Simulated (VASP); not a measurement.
# La3In (P1) in VASP: notebook, part 2 of 2

VASP 6.6.1. The steps go on from the part before.

## Step 3: Single point, PBEsol

This run uses another cell than the first one, of 32.92 Å³/atom, 1.005 times its volume.

Input file INCAR:

```
PREC = Accurate
ENCUT = 520
EDIFF = 1E-6
ISMEAR = -1
SIGMA = 0.15
LREAL = False
LASPH = True
NELM = 100
ALGO = Normal
ISIF = 2
LWAVE = False
LCHARG = False
GGA = PS
NBANDS = 31
```

Input file KPOINTS:

```
regular mesh
0
Gamma
  3 3 3
```

Input file POSCAR:

```
La3In
1.0
    5.1397000000     -0.0324500000     -0.0218900000
   -0.0324500000      5.0567800000      0.0779700000
   -0.0218900000      0.0779700000      5.0674200000
La In
3 1
Direct
    0.0100500000      0.5331400000      0.5175400000
    0.5018900000      0.9971600000      0.4810300000
    0.5227700000      0.5214200000      0.9688300000
    0.0062000000      0.0023400000      0.0235400000
```

Potentials or basis: VASP PAW PBE potentials, release 64 (La, In_d).

On the command line:

```bash
> cat potpaw_PBE.64/La/POTCAR potpaw_PBE.64/In_d/POTCAR > POTCAR
> mpirun -np 1 vasp_std > vasp.out
```

OUTCAR:

```text
PREC = Accurate
   ENCUT = 520
   EDIFF = 1E-6
   ISMEAR = -1
   LREAL = False
   LASPH = True
   NELM = 100
   ISIF = 2
   GGA = PS

 ion  position               nearest neighbor table
   1  0.010  0.533  0.518-   4 3.40   3 3.41   2 3.43   3 3.47   2 3.53   4 3.55   4 3.65   4 3.73

   2  0.502  0.997  0.481-   3 3.40   1 3.43   4 3.43   4 3.49   1 3.53   3 3.60   3 3.65   3 3.68
                             4 3.76   4 3.77
   3  0.523  0.521  0.969-   2 3.40   1 3.41   4 3.47   1 3.47   2 3.60   4 3.64   4 3.64   2 3.65
                             2 3.68   4 3.72
   4  0.006  0.002  0.024-   1 3.40   2 3.43   3 3.47   2 3.49   1 3.55   3 3.64   3 3.64   1 3.65
                             3 3.72   1 3.73   2 3.76   2 3.77

  LATTYP: Found a triclinic cell.
 ALAT       =     5.0680670822
 B/A-ratio  =     1.3907937788
 C/A-ratio  =     3.0569443952
 COS(alpha) =     0.0009860229
 COS(beta)  =     0.6772509558
 COS(gamma) =     0.6968965923

  Lattice vectors:

 A1 = (   0.0218900000,  -0.0779700000,  -5.0674200000)
 A2 = (  -0.0105600000,   4.9788100000,  -4.9894500000)
 A3 = (   5.2483800000, -10.3019500000, -10.3126700000)

[... 167 lines left out ...]

 E-fermi :   7.9945     XC(G=0):  -9.9936

 val. band max:        7.9836810795   @ k =  -0.3333   0.0000   0.3333
 cond. band min:       7.9985986614   @ k =   0.3333   0.3333   0.3333
 fundamental gap:      0.0149175818
 Fermi energy:         7.9944546706

 k-point     1 :       0.0000    0.0000    0.0000
  band No.  band energies     occupation
      1     -24.9026      2.00000
      2     -24.5692      2.00000
      3     -24.5643      2.00000
      4      -9.2074      2.00000
      5      -9.1737      2.00000
      6      -9.0386      2.00000
[... 465 lines left out ...]
     30       9.6922      0.00002
     31       9.7936      0.00001

------------------------ aborting loop because EDIFF is reached ----------------------------------------

  FORCE on cell =-STRESS in cart. coord.  units (eV):
  Direction    XX          YY          ZZ          XY          YZ          ZX
  --------------------------------------------------------------------------------------
  -------------------------------------------------------------------------------------
  Total       -1.8429138     -1.6462787     -1.5520646      0.2992541     -0.6886697      0.2229012
  in kB      -22.4256560    -20.0328842    -18.8864324      3.6414992     -8.3801371      2.7123924
  external PRESSURE =     -20.4483242 kB  Pullay stress =       0.0000000 kB

 VOLUME and BASIS-vectors are now :
 -----------------------------------------------------------------------------
  energy-cutoff  :      520.00
  volume of cell :      131.67
      direct lattice vectors                 reciprocal lattice vectors
     5.139700000 -0.032450000 -0.021890000     0.194575187  0.001235947  0.000821500
    -0.032450000  5.056780000  0.077970000     0.001235947  0.197809080 -0.003038256
    -0.021890000  0.077970000  5.067420000     0.000821500 -0.003038256  0.197389377

 POSITION                                       TOTAL-FORCE (eV/Angst)
 -----------------------------------------------------------------------------------
      0.02302      2.73600      2.66394         0.005510     -0.403180     -0.184541
      2.53668      5.06364      2.50434         0.086201      0.426953      0.051586
      2.64875      2.69528      4.93868        -0.138046     -0.251354      0.492700
      0.03127      0.01347      0.11933         0.046335      0.227581     -0.359745
 -----------------------------------------------------------------------------------
    total drift:                                0.000319     -0.000086      0.000191

  FREE ENERGIE OF THE ION-ELECTRON SYSTEM (eV)
  ---------------------------------------------------
  free  energy   TOTEN  =       -20.3107688617 eV

  energy  without entropy=      -19.8992894926  energy(sigma->0) =      -20.10502918
```

OSZICAR:

```text
N       E                     dE             d eps       ncg     rms          rms(c)
DAV:   1     0.572251858847E+03    0.57225E+03   -0.16407E+04   868   0.211E+03
DAV:   2     0.117306408584E+03   -0.45495E+03   -0.44204E+03  1260   0.423E+02
DAV:   3    -0.235722455208E+01   -0.11966E+03   -0.11709E+03  1252   0.251E+02
DAV:   4    -0.182676710159E+02   -0.15910E+02   -0.15440E+02  1624   0.917E+01
DAV:   5    -0.203184632193E+02   -0.20508E+01   -0.19823E+01  1728   0.331E+01    0.599E+00
DAV:   6    -0.202772382661E+02    0.41225E-01   -0.47307E+00  1536   0.156E+01    0.256E+00
DAV:   7    -0.203078903929E+02   -0.30652E-01   -0.79305E-01  1736   0.754E+00    0.114E+00
DAV:   8    -0.203084411166E+02   -0.55072E-03   -0.12806E-01  1728   0.239E+00    0.410E-01
DAV:   9    -0.203095573865E+02   -0.11163E-02   -0.23754E-02  1736   0.115E+00    0.168E-01
DAV:  10    -0.203101947234E+02   -0.63734E-03   -0.57972E-03  1736   0.477E-01    0.825E-02
DAV:  11    -0.203105319943E+02   -0.33727E-03   -0.19580E-03  1736   0.271E-01    0.471E-02
DAV:  12    -0.203107140504E+02   -0.18206E-03   -0.11942E-03  1728   0.188E-01    0.176E-02
DAV:  13    -0.203107511813E+02   -0.37131E-04   -0.27270E-04  1632   0.941E-02    0.982E-03
DAV:  14    -0.203107655155E+02   -0.14334E-04   -0.13114E-04  1552   0.616E-02    0.292E-03
DAV:  15    -0.203107674680E+02   -0.19524E-05   -0.23556E-05  1344   0.316E-02    0.259E-03
DAV:  16    -0.203107685684E+02   -0.11005E-05   -0.96435E-06  1288   0.175E-02    0.723E-04
DAV:  17    -0.203107688617E+02   -0.29323E-06   -0.22404E-06   992   0.111E-02
   1 F= -.20310769E+02 E0= -.20105029E+02  d E =-.411479E+00
```

Wall time 1.9 min (1 thread of Intel Xeon 6975P-C, shared host); peak memory 0.27 GiB.

What came out:

| Quantity | Value |
| --- | --- |
| Free energy | -20.3108 eV |
| Pressure | -2.0 GPa |
| Largest force | 0.570 eV/Å |
| Band gap on the k mesh | none (metal or under the smearing width) |

Forces in eV/Å, atoms in the order of the input:
```
La   0.006 -0.403 -0.185
La   0.086  0.427  0.052
La  -0.138 -0.251  0.493
In   0.046  0.228 -0.360
```

Stress tensor (GPa, compression positive):
```
-2.24  0.36  0.27
 0.36 -2.00 -0.84
 0.27 -0.84 -1.89
```

Caveat: the k mesh is coarse (spacing up to 0.41 Å⁻¹), so the values aren't converged; the PAW data sets were made with another functional, which shifts forces and pressure a little. Spin-orbit coupling is left out, which matters for the levels of La.

## Step 4: Single point, PBEsol

This run uses another cell than the first one, of 32.92 Å³/atom, 1.005 times its volume.

Input file INCAR:

```
SYSTEM = La3In
ALGO = Normal ; EDIFF = 1E-6
ENCUT = 520 ; GGA = PS
ISIF = 2 ; ISMEAR = -1
LASPH = .TRUE. ; LCHARG = .TRUE.
LELF = .TRUE. ; LREAL = .FALSE.
LVHAR = .TRUE. ; LWAVE = .FALSE.
NBANDS = 31 ; NELM = 100
PREC = Accurate ; SIGMA = 0.15
```

Input file KPOINTS:

```
k-points
0
G
  3 3 3
  0 0 0
```

Edit POSCAR of step 3 so:

```diff
@@ -8,3 +8,3 @@
 Direct
-    0.0100500000      0.5331400000      0.5175400000
+    0.0100561797      0.5341290454      0.5175248087
     0.5018900000      0.9971600000      0.4810300000
```

On the command line:

```bash
> cat potpaw_PBE.64/La/POTCAR potpaw_PBE.64/In_d/POTCAR > POTCAR
> mpirun -np 1 vasp_std > vasp.out
```

Wall time 1.9 min (1 thread of Intel Xeon 6975P-C, shared host); peak memory 0.28 GiB.

Results (log left out):

| Item | Value |
| --- | --- |
| Free energy | -20.3087 eV |
| Pressure | -2.0 GPa |
| Largest force | 0.572 eV/Å |
| Band gap on the k mesh | none (metal or under the smearing width) |

Forces on the atoms (eV/Å):
```
La   0.006 -0.413 -0.184
La   0.086  0.433  0.052
La  -0.138 -0.253  0.494
In   0.046  0.233 -0.362
```

Stress tensor (GPa, compression positive):
```
-2.24  0.36  0.27
 0.36 -2.00 -0.84
 0.27 -0.84 -1.87
```

Levels at points of the mesh, in eV from the Fermi level:
```tsv
k point	band 20	band 21	band 22	band 23	band 24	band 25	band 26	band 27
(0.00, 0.00, 0.00)	-1.00	-0.96	-0.94	-0.85	-0.83	0.75	0.77	0.84
```

Caveat: the k mesh is coarse (spacing up to 0.41 Å⁻¹), so the values aren't converged; the PAW data sets were made with another functional, which shifts forces and pressure a little.

## Step 5: Single point, PBEsol

This run uses another cell than the first one, of 32.92 Å³/atom, 1.005 times its volume.

Input file INCAR:

```
SYSTEM = La3In
ALGO = Normal
EDIFF = 1E-7
ENCUT = 520
GGA = PS
ISIF = 2
ISMEAR = -1
LASPH = .True.
LCHARG = .False.
LREAL = .False.
LWAVE = .False.
NBANDS = 31
NELM = 100
PREC = Accurate
SIGMA = 0.15
```

Input file KPOINTS:

```
k-points
0
Gamma
  3 3 3
  0 0 0
```

Edit POSCAR of step 4 so:

```diff
@@ -8,3 +8,3 @@
 Direct
-    0.0100561797      0.5341290454      0.5175248087
+    0.0100438203      0.5321509546      0.5175551913
     0.5018900000      0.9971600000      0.4810300000
```

On the command line:

```bash
> cat potpaw_PBE.64/La/POTCAR potpaw_PBE.64/In_d/POTCAR > POTCAR
> mpirun -np 1 vasp_std > vasp.out
```

It took 2.1 min on 1 thread of Intel Xeon 6975P-C, shared host; peak memory 0.27 GiB.

It converged, with:

| Property | Result |
| --- | --- |
| Free energy | -20.3128 eV |
| Pressure | -2.1 GPa |
| Largest force | 0.569 eV/Å |
| Band gap on the k mesh | none (metal or under the smearing width) |

Forces in eV/Å, atoms in the order of the input:
```
La   0.005 -0.393 -0.185
La   0.086  0.421  0.051
La  -0.138 -0.250  0.492
In   0.046  0.222 -0.358
```

Stress tensor (GPa, compression positive):
```
-2.24  0.36  0.27
 0.36 -2.01 -0.83
 0.27 -0.83 -1.90
```

Levels at points of the mesh, in eV from the Fermi level:
| k point | band 20 | band 21 | band 22 | band 23 | band 24 | band 25 | band 26 | band 27 |
| --- | --- | --- | --- | --- | --- | --- | --- | --- |
| (0.00, 0.00, 0.00) | -1.00 | -0.96 | -0.94 | -0.86 | -0.83 | 0.75 | 0.77 | 0.84 |

Caveat: the k mesh is coarse (spacing up to 0.41 Å⁻¹), so the values aren't converged; the PAW data sets were made with another functional, which shifts forces and pressure a little. Spin-orbit coupling is left out, which matters for the levels of La.
